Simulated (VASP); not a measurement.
# NbRu (R-3m) in VASP: notebook, part 3 of 3

VASP 6.6.1. Earlier steps stand in the parts before.

## (4) Single point, r2SCAN

POSCAR reads:

```
NbRu
1.0
    3.2717095035     -0.5033399236     -0.5033399236
   -0.5033399236      3.2717095035     -0.5033399236
   -0.5033399236     -0.5033399236      3.2717095035
Nb Ru
1 1
Direct
    0.0000000000      0.0000000000      0.0000000000
    0.5000000000      0.5000000000      0.5000000000
```

INCAR.step1 reads:

```
PREC = Accurate
ENCUT = 520
ISMEAR = 0
SIGMA = 0.15
LREAL = F
LASPH = T
NELM = 60
NBANDS = 20
GGA = PE
ALGO = Normal
EDIFF = 1E-4
LWAVE = T
LCHARG = F
```

INCAR.step2 reads:

```
PREC = Accurate
ENCUT = 520
EDIFF = 1E-6
ISMEAR = 0
SIGMA = 0.15
LREAL = F
LASPH = T
NELM = 60
ALGO = Normal
ISIF = 2
LWAVE = F
LCHARG = F
METAGGA = R2SCAN
LMIXTAU = T
NBANDS = 20
ISTART = 1
```

KPOINTS reads:

```
Automatic mesh
0
Gamma
  16 16 16
```

Potentials or basis: VASP PAW PBE potentials, release 64 (Nb_sv, Ru_pv).

The run is started by

```
> cat potpaw_PBE.64/Nb_sv/POTCAR potpaw_PBE.64/Ru_pv/POTCAR > POTCAR
> cp INCAR.step1 INCAR
> mpirun -np 1 vasp_std > vasp.out
> cp INCAR.step2 INCAR
> mpirun -np 1 vasp_std > vasp.out
```

OUTCAR:

```text
PREC = Accurate
   ENCUT = 520
   EDIFF = 1E-6
   ISMEAR = 0
   LREAL = F
   LASPH = T
   NELM = 60
   ISIF = 2
   METAGGA = R2SCAN
   ISTART = 1

 ion  position               nearest neighbor table
   1  0.000  0.000  0.000-   2 1.96   2 1.96   2 3.15   2 3.15   2 3.15   2 3.15   2 3.15   2 3.15

   2  0.500  0.500  0.500-   1 1.96   1 1.96   1 3.15   1 3.15   1 3.15   1 3.15   1 3.15   1 3.15

  LATTYP: Found a trigonal (rhomboedric) cell.
 ALAT       =     3.3482510707
 COS(alpha) =    -0.2711864407

  Lattice vectors:

 A1 = (   3.2717095035,  -0.5033399236,  -0.5033399236)
 A2 = (  -0.5033399236,   3.2717095035,  -0.5033399236)
 A3 = (  -0.5033399236,  -0.5033399236,   3.2717095035)

Analysis of symmetry for initial positions (statically):
=====================================================================
 Subroutine PRICEL returns:
 Original cell was already a primitive cell.

 Routine SETGRP: Setting up the symmetry group for a
 trigonal (rhombohedral) supercell.

 Subroutine GETGRP returns: Found 12 space group operations
 (whereof 12 operations were pure point group operations)
 out of a pool of 12 trial point group operations.

The static configuration has the point symmetry D_3d.

Analysis of symmetry for dynamics (positions and initial velocities):
=====================================================================
 Subroutine PRICEL returns:
 Original cell was already a primitive cell.

 Routine SETGRP: Setting up the symmetry group for a
 trigonal (rhombohedral) supercell.

 Subroutine GETGRP returns: Found 12 space group operations
 (whereof 12 operations were pure point group operations)
 out of a pool of 12 trial point group operations.

The dynamic configuration has the point symmetry D_3d.

 Subroutine INISYM returns: Found 12 space group operations
 (whereof 12 operations are pure point group operations),
 and found     1 'primitive' translations

----------------------------------------------------------------------------------------

                                     Primitive cell

  volume of cell :      32.2789

  direct lattice vectors                    reciprocal lattice vectors
     3.271709503 -0.503339924 -0.503339924     0.323763237  0.058866043  0.058866043
    -0.503339924  3.271709503 -0.503339924     0.058866043  0.323763237  0.058866043
    -0.503339924 -0.503339924  3.271709503     0.058866043  0.058866043  0.323763237

  length of vectors
     3.348251071  3.348251071  3.348251071     0.334294863  0.334294863  0.334294863

  position of ions in fractional coordinates (direct lattice)
     0.000000000  0.000000000  0.000000000
     0.500000000  0.500000000  0.500000000

  ion indices of the primitive-cell ions
   primitive index   ion index
                 1           1
                 2           2

----------------------------------------------------------------------------------------

 KPOINTS: Automatic mesh

Automatic generation of k-mesh.
 Grid dimensions read from file:
 generate k-points for:   16   16   16

 Generating k-lattice:

  Cartesian coordinates                     Fractional coordinates (reciprocal lattice)
     0.020235202  0.003679128  0.003679128     0.062500000  0.000000000  0.000000000
     0.003679128  0.020235202  0.003679128     0.000000000  0.062500000  0.000000000
     0.003679128  0.003679128  0.020235202     0.000000000  0.000000000  0.062500000

  Length of vectors
     0.020893429  0.020893429  0.020893429

  Shift w.r.t. Gamma in fractional coordinates (k-lattice)
     0.000000000  0.000000000  0.000000000

 Subroutine IBZKPT returns following result:
 ===========================================

 Found    417 irreducible k-points:

 Following reciprocal coordinates:
            Coordinates               Weight
  0.000000  0.000000  0.000000      1.000000
  0.062500 -0.000000 -0.000000      6.000000
  0.125000 -0.000000 -0.000000      6.000000
  0.187500 -0.000000 -0.000000      6.000000
  0.250000 -0.000000 -0.000000      6.000000
  0.312500 -0.000000 -0.000000      6.000000
[... 16 lines left out ...]
 -0.125000  0.062500  0.000000     12.000000
 -0.062500  0.062500  0.000000      6.000000
 [... further k-points ...]
   k-points           NKPTS =    417   k-points in BZ     NKDIM =    417   number of bands    NBANDS=     20
   number of dos      NEDOS =    301   number of ions     NIONS =      2
   total plane-waves  NPLWV =  21952
   dimension x,y,z NGX =    28 NGY =   28 NGZ =   28
   dimension x,y,z NGXF=    56 NGYF=   56 NGZF=   56
   ions per type =               1   1
   NGX,Y,Z   is equivalent  to a cutoff of  13.90, 13.90, 13.90 a.u.
   NGXF,Y,Z  is equivalent  to a cutoff of  27.80, 27.80, 27.80 a.u.
 SYSTEM =  unknown system
   PREC   = accura    normal or accurate (medium, high low for compatibility)
   ISTART =      1    job   : 0-new  1-cont  2-samecut
   ICHARG =      0    charge: 1-file 2-atom 10-const
   ISPIN  =      1    spin polarized calculation?
   LNONCOLLINEAR =      F non collinear calculations
   LSORBIT =      F    spin-orbit coupling
   LASPH  =      T    aspherical Exc in radial PAW
   ENCUT  =  520.0 eV  38.22 Ry    6.18 a.u.   6.23  6.23  6.23*2*pi/ulx,y,z
   NELM   =     60;   NELMIN=  2; NELMDL=  0     # of ELM steps
   EDIFF  = 0.1E-05   stopping-criterion for ELM
   LREAL  =      F    real-space projection
   EDIFFG = 0.1E-04   stopping-criterion for IOM
   NSW    =      0    number of steps for IOM
   IBRION =     -1    ionic relax: 0-MD 1-quasi-New 2-CG
   NFREE  =      0    steps in history (QN), initial steepest desc. (CG)
   ISIF   =      2    stress and relaxation
   ISYM   =      2    0-nonsym 1-usesym 2-fastsym
   POTIM  = 0.5000    time-step for ionic-motion
   TEBEG  =    0.0;   TEEND  =   0.0 temperature during run
   PSTRESS=    0.0 pullay stress
   NELECT =      27.0000    total number of electrons
   NUPDOWN=      -1.0000    fix difference up-down
   EMIN   =  10.00;   EMAX   =-10.00  energy-range for DOS
   EFERMI =   0.00;   METHOD = LEGACY
   ISMEAR =     0;   SIGMA  =   0.15  broadening in eV -4-tet -1-fermi 0-gaus
   EFERMI_NEDOS =   21; number of points for ismear=-14 and -15
   IALGO  =     38    algorithm
   IMIX   =      4    mixing-type and parameters
     AMIX     =   0.40;   BMIX     =  1.00
     AMIX_MAG =   1.60;   BMIX_MAG =  1.00
  volume/ion in A,a.u.               =      16.14       108.91
  Fermi-wavevector in a.u.,A,eV,Ry     =   1.542492  2.914888 32.372107  2.379283
  Thomas-Fermi vector in A             =   2.648289
   LORBIT       =      0    0 simple, 1 ext, 2 COOP (PROOUT), +10 PAW based schemes
   METAGGA = R2SCAN    functional components
   LHFCALC =     F    Hartree Fock is set to
   AEXX    =    0.0000 exact exchange contribution
   IVDW    =     0    specifies the selected vdW correction
   LEPSILON=     F    determine dielectric tensor
   LRPA    =     F    only Hartree local field effects (RPA)
 non-spin polarized calculation
 Gauss-broadening in eV      SIGMA  =   0.15
  energy-cutoff  :      520.00
  volume of cell :       32.28
 maximum number of plane-waves:       881
 NGX is ok and might be reduce to    28
   NGX = 13   NGY = 13   NGZ = 13

 number of electron      27.0000000 magnetization

 Free energy of the ion-electron system (eV)
  ---------------------------------------------------
  ext. energy  EPLUGINS =         0.00000000
  ---------------------------------------------------
  free energy    TOTEN  =       -44.95329202 eV

  energy without entropy =      -44.93806341  energy(sigma->0) =      -44.94567771

 E-fermi :  12.1002     XC(G=0): -13.8814

 val. band max:       12.0933838185   @ k =  -0.2500   0.4375   0.1875
 cond. band min:      12.1040077131   @ k =  -0.2500   0.2500   0.2500
 fundamental gap:      0.0106238946
 Fermi energy:        12.1001674551

 k-point     1 :       0.0000    0.0000    0.0000
  band No.  band energies     occupation
      1     -45.4803      2.00000
      2     -35.0377      2.00000
      3     -32.1428      2.00000
      4     -32.1428      2.00000
      5     -20.4460      2.00000
      6     -20.4460      2.00000
[... 12 lines left out ...]
     19      21.5535      0.00000
     20      21.5535      0.00000
[... 507 lines left out ...]
 k-point    24 :      -0.0625    0.0625    0.0000
  band No.  band energies     occupation
      1     -45.4791      2.00000
      2     -35.0384      2.00000
      3     -32.1468      2.00000
      4     -32.1438      2.00000
      5     -20.4559      2.00000
      6     -20.4481      2.00000
[... 12 lines left out ...]
     19      21.7057      0.00000
     20      21.9870      0.00000

 [... further k-points ...]

------------------------ aborting loop because EDIFF is reached ----------------------------------------

  FORCE on cell =-STRESS in cart. coord.  units (eV):
  Direction    XX          YY          ZZ          XY          YZ          ZX
  --------------------------------------------------------------------------------------
  -------------------------------------------------------------------------------------
  Total       15.8512385     15.8512385     15.8512385     17.7691567     17.7691567     17.7691567
  in kB      786.7823451    786.7823451    786.7823451    881.9789544    881.9789544    881.9789544
  external PRESSURE =     786.7823451 kB  Pullay stress =       0.0000000 kB

 VOLUME and BASIS-vectors are now :
 -----------------------------------------------------------------------------
  energy-cutoff  :      520.00
  volume of cell :       32.28
      direct lattice vectors                 reciprocal lattice vectors
     3.271709503 -0.503339924 -0.503339924     0.323763237  0.058866043  0.058866043
    -0.503339924  3.271709503 -0.503339924     0.058866043  0.323763237  0.058866043
    -0.503339924 -0.503339924  3.271709503     0.058866043  0.058866043  0.323763237

 POSITION                                       TOTAL-FORCE (eV/Angst)
 -----------------------------------------------------------------------------------
      0.00000      0.00000      0.00000         0.000000     -0.000000      0.000000
      1.13251      1.13251      1.13251        -0.000000      0.000000     -0.000000
 -----------------------------------------------------------------------------------
    total drift:                               -0.000000      0.000000      0.000000

  FREE ENERGIE OF THE ION-ELECTRON SYSTEM (eV)
  ---------------------------------------------------
  free  energy   TOTEN  =       -44.9532920197 eV

  energy  without entropy=      -44.9380634054  energy(sigma->0) =      -44.94567771
```

OSZICAR.step1:

```text
N       E                     dE             d eps       ncg     rms          rms(c)
DAV:   1     0.317223810403E+03    0.31722E+03   -0.16053E+04 16680   0.143E+03
DAV:   2    -0.231831058949E+01   -0.31954E+03   -0.31163E+03 17848   0.512E+02
DAV:   3    -0.139225230338E+02   -0.11604E+02   -0.11227E+02 25488   0.915E+01
DAV:   4    -0.144131696777E+02   -0.49065E+00   -0.48639E+00 22660   0.155E+01
DAV:   5    -0.144302697022E+02   -0.17100E-01   -0.17092E-01 24608   0.281E+00    0.331E+01
DAV:   6    -0.141150975875E+02    0.31517E+00   -0.35763E+00 24924   0.154E+01    0.211E+01
DAV:   7    -0.141117412735E+02    0.33563E-02   -0.40212E+00 20060   0.158E+01    0.990E+00
DAV:   8    -0.138894478040E+02    0.22229E+00   -0.91477E-01 21892   0.837E+00    0.100E+00
DAV:   9    -0.138931285978E+02   -0.36808E-02   -0.45279E-02 21300   0.165E+00    0.373E-01
DAV:  10    -0.138928552585E+02    0.27334E-03   -0.67822E-03 23980   0.753E-01    0.142E-01
DAV:  11    -0.138928189497E+02    0.36309E-04   -0.97047E-04 22536   0.304E-01
   1 F= -.13892819E+02 E0= -.13884593E+02  d E =-.164515E-01
```

Wall time 26 min (1 thread of Oxide Virtual Turin-like, shared host); peak memory 0.35 GiB.

What came out:

| Property | Result |
| --- | --- |
| Free energy | -44.9533 eV |
| Pressure | 78.7 GPa |

Stress tensor (GPa, compression positive):
```
78.68 88.20 88.20
88.20 78.68 88.20
88.20 88.20 78.68
```

Caveat: the PAW data sets were made with another functional, which shifts forces and pressure a little.

## (5) The runs side by side

```csv
cell,gap on the mesh (eV),pressure (GPa)
"a = 3.188 Å, angles 87.0°, 2 atoms",none,-4.3
"a = 3.274 Å, angles 75.7°, 2 atoms",none,7.1
"a = 3.348 Å, angles 105.7°, 2 atoms",none,78.7
```

Alike in all rows: task single point; level r2SCAN; potentials or basis VASP PAW PBE potentials, release 64 (Nb_sv, Ru_pv); no spin polarisation; k mesh 16 × 16 × 16; cutoff (eV) 520; smearing gaussian 0.15 eV.

Caveats: the PAW data sets were made with another functional, which shifts forces and pressure a little.

Total energies depend on the potentials used, so only differences within one code and one set of settings carry meaning.
